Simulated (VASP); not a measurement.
# CaNi2 (Fd-3m) in VASP: notebook, part 2 of 2

VASP 6.6.1. The steps go on from the part before.

## Step 3: Single point, PBEsol+D3(BJ), collinear spin, ferromagnetic start

INCAR reads:

```
SYSTEM = CaNi2
  ALGO = Normal
  EDIFF = 1E-7
  ENCUT = 520
  GGA = PS
  ISIF = 2
  ISMEAR = -1
  ISPIN = 2
  IVDW = 12
  LASPH = .True.
  LCHARG = .True.
  LELF = .True.
  LMAXMIX = 4
  LORBIT = 11
  LREAL = .False.
  LVHAR = .True.
  LWAVE = .False.
  MAGMOM = 0 0 2 2 2 2
  NBANDS = 43
  NELM = 150
  PREC = Accurate
  SIGMA = 0.15
```

KPOINTS reads:

```
k-points
0
Gamma
  6 6 6
  0 0 0
```

POSCAR reads:

```
CaNi2
1.0
    0.0000000000      3.4853266236      3.4853266236
    3.4853266236      0.0000000000      3.4853266236
    3.4853266236      3.4853266236      0.0000000000
Ca Ni
2 4
Direct
    0.0000000000      0.0000000000      0.0000000000
    0.2500000000      0.2500000000      0.2500000000
    0.6250000000      0.6250000000      0.6250000000
    0.1250000000      0.6250000000      0.6250000000
    0.6250000000      0.1250000000      0.6250000000
    0.6250000000      0.6250000000      0.1250000000
```

Potentials or basis: VASP PAW PBE potentials, release 64 (Ca_sv, Ni).

On the command line:

```bash
$ cat potpaw_PBE.64/Ca_sv/POTCAR potpaw_PBE.64/Ni/POTCAR > POTCAR
$ mpirun -np 1 vasp_std > vasp.out
```

OUTCAR:

```text
SYSTEM = CaNi2
   EDIFF = 1E-7
   ENCUT = 520
   GGA = PS
   ISIF = 2
   ISMEAR = -1
   ISPIN = 2
   IVDW = 12
   LASPH = .True.
   LORBIT = 11
   LREAL = .False.
   NELM = 150
   PREC = Accurate
 IVDW          = 12

 ion  position               nearest neighbor table
   1  0.000  0.000  0.000-   5 2.89   6 2.89   4 2.89   6 2.89   3 2.89   3 2.89   3 2.89   4 2.89
                             5 2.89   4 2.89   5 2.89   6 2.89   2 3.02   2 3.02   2 3.02   2 3.02
   2  0.250  0.250  0.250-   4 2.89   6 2.89   5 2.89   6 2.89   4 2.89   5 2.89   3 2.89   4 2.89
                             5 2.89   3 2.89   6 2.89   3 2.89   1 3.02   1 3.02   1 3.02   1 3.02
   3  0.625  0.625  0.625-   4 2.46   5 2.46   6 2.46   6 2.46   5 2.46   4 2.46   1 2.89   2 2.89
                             1 2.89   2 2.89   1 2.89   2 2.89
   4  0.125  0.625  0.625-   3 2.46   6 2.46   5 2.46   3 2.46   5 2.46   6 2.46   2 2.89   1 2.89
                             2 2.89   1 2.89   1 2.89   2 2.89
[... 1687 lines left out ...]
      4.35666      2.61399      2.61399         0.000000      0.000000     -0.000000
      2.61399      4.35666      2.61399         0.000000      0.000000     -0.000000
      2.61399      2.61399      4.35666         0.000000      0.000000     -0.000000
 -----------------------------------------------------------------------------------
    total drift:                                0.000000      0.000000      0.000000

  FREE ENERGIE OF THE ION-ELECTRON SYSTEM (eV)
  ---------------------------------------------------
  free  energy   TOTEN  =       -32.6397472852 eV

  energy  without entropy=      -32.2895249184  energy(sigma->0) =      -32.46463610

 total charge

# of ion       s       p       d       tot
------------------------------------------
    1        2.085   5.859   0.391   8.335
    2        2.085   5.859   0.391   8.335
    3        0.558   0.420   8.367   9.344
    4        0.558   0.420   8.367   9.344
    5        0.558   0.420   8.367   9.344
    6        0.558   0.420   8.367   9.344
--------------------------------------------------
tot          6.402  13.397  34.249  54.047

 magnetization (x)

# of ion       s       p       d       tot
------------------------------------------
    1       -0.000  -0.000   0.000  -0.000
    2       -0.000  -0.000   0.000  -0.000
    3        0.000   0.000   0.000   0.000
    4        0.000   0.000   0.000   0.000
    5        0.000   0.000   0.000   0.000
    6        0.000   0.000   0.000   0.000
--------------------------------------------------
tot          0.000   0.000   0.000   0.000
```

OSZICAR:

```text
N       E                     dE             d eps       ncg     rms          rms(c)
DAV:   1     0.535441209273E+03    0.53544E+03   -0.26809E+04  2752   0.175E+03
DAV:   2     0.683709789607E+01   -0.52860E+03   -0.50531E+03  2752   0.413E+02
DAV:   3    -0.353775211141E+02   -0.42215E+02   -0.38858E+02  3097   0.134E+02
DAV:   4    -0.394273428632E+02   -0.40498E+01   -0.40042E+01  4792   0.283E+01
[... 11 lines left out ...]
DAV:  16    -0.300049942285E+02    0.20133E-06   -0.14205E-05  3978   0.238E-02    0.115E-02
DAV:  17    -0.300049937194E+02    0.50912E-06   -0.15220E-06  3664   0.103E-02    0.397E-03
DAV:  18    -0.300049927412E+02    0.97812E-06   -0.98320E-07  3911   0.670E-03    0.104E-03
DAV:  19    -0.300049927786E+02   -0.37367E-07   -0.20896E-07  2277   0.272E-03
   1 F= -.32639747E+02 E0= -.32464636E+02  d E =-.350222E+00  mag=    -0.0001
```

Wall time 2.7 min (1 thread of Intel Xeon Platinum 8488C (Sapphire Rapids), shared host); peak memory 0.33 GiB.

Results:

```
Free energy                                           : -32.6397 eV
Pressure                                              : 0.3 GPa
Band gap on the k mesh                                : zero (filled and empty bands overlap)
Net moment                                            : 0.00 μB per cell
Valence electrons inside the program's atomic spheres : Ca 8.34; Ni 9.34
Dispersion energy per atom                            : -0.439 eV
```

Caveat: the starting moments collapsed, and a magnetic state may lie lower; the PAW data sets were made with another functional, which shifts forces and pressure a little; pairwise dispersion overbinds metals, which lowers pressure and volume.

## Step 4: Single point, PBEsol, collinear spin, ferromagnetic start

This run uses another cell than the first one, of 14.75 Å³/atom, 1.046 times its volume.

INCAR reads:

```
SYSTEM = CaNi2
  PREC = Accurate
  ENCUT = 520
  EDIFF = 1E-6
  ISMEAR = -1
  SIGMA = 0.15
  LREAL = .False.
  LASPH = .True.
  NELM = 150
  ALGO = Normal
  ISIF = 2
  LWAVE = .False.
  LCHARG = .False.
  ISPIN = 2
  MAGMOM = 0 0 2 2 2 2
  LORBIT = 11
  LMAXMIX = 4
  GGA = PS
  NBANDS = 43
```

KPOINTS reads:

```
Automatic mesh
0
Gamma
  6 6 6
  0 0 0
```

POSCAR: that of step 3 with these lines changed.

```diff
@@ -2,5 +2,5 @@
 1.0
-    0.0000000000      3.4853266236      3.4853266236
-    3.4853266236      0.0000000000      3.4853266236
-    3.4853266236      3.4853266236      0.0000000000
+    0.0000000000      3.5369705680      3.5369705680
+    3.5369705680      0.0000000000      3.5369705680
+    3.5369705680      3.5369705680      0.0000000000
 Ca Ni
```

On the command line:

```bash
$ cat potpaw_PBE.64/Ca_sv/POTCAR potpaw_PBE.64/Ni/POTCAR > POTCAR
$ mpirun -np 1 vasp_std > vasp.out
```

Run time: 2.5 min. Hardware: 1 thread of Intel Xeon Platinum 8488C (Sapphire Rapids), shared host; peak memory 0.33 GiB.

The run converged. Its results:

| Item | Value |
| --- | --- |
| Free energy | -30.0706 eV |
| Pressure | 0.3 GPa |
| Band gap on the k mesh | zero (filled and empty bands overlap) |
| Net moment | 0.00 μB per cell |
| Valence electrons inside the program's atomic spheres | Ca 8.30; Ni 9.28 |

Levels at points of the mesh, in eV from the Fermi level:
Spin up:
| k point | band 28 | band 29 | band 30 | band 31 | band 32 | band 33 |
| --- | --- | --- | --- | --- | --- | --- |
| (0.00, 0.00, 0.00) | 0.12 | 0.12 | 0.48 | 0.48 | 0.64 | 0.64 |
| (0.50, 0.00, 0.00) | -0.66 | -0.66 | 0.12 | 1.17 | 1.70 | 1.70 |
| (0.50, 0.50, 0.00) | -0.76 | -0.72 | -0.72 | 0.70 | 0.70 | 1.64 |
Spin down:
| k point | band 28 | band 29 | band 30 | band 31 | band 32 | band 33 |
| --- | --- | --- | --- | --- | --- | --- |
| (0.00, 0.00, 0.00) | 0.12 | 0.12 | 0.48 | 0.48 | 0.64 | 0.64 |
| (0.50, 0.00, 0.00) | -0.66 | -0.66 | 0.12 | 1.17 | 1.70 | 1.70 |
| (0.50, 0.50, 0.00) | -0.76 | -0.72 | -0.72 | 0.70 | 0.70 | 1.64 |

Caveat: the starting moments collapsed, and a magnetic state may lie lower; the PAW data sets were made with another functional, which shifts forces and pressure a little.
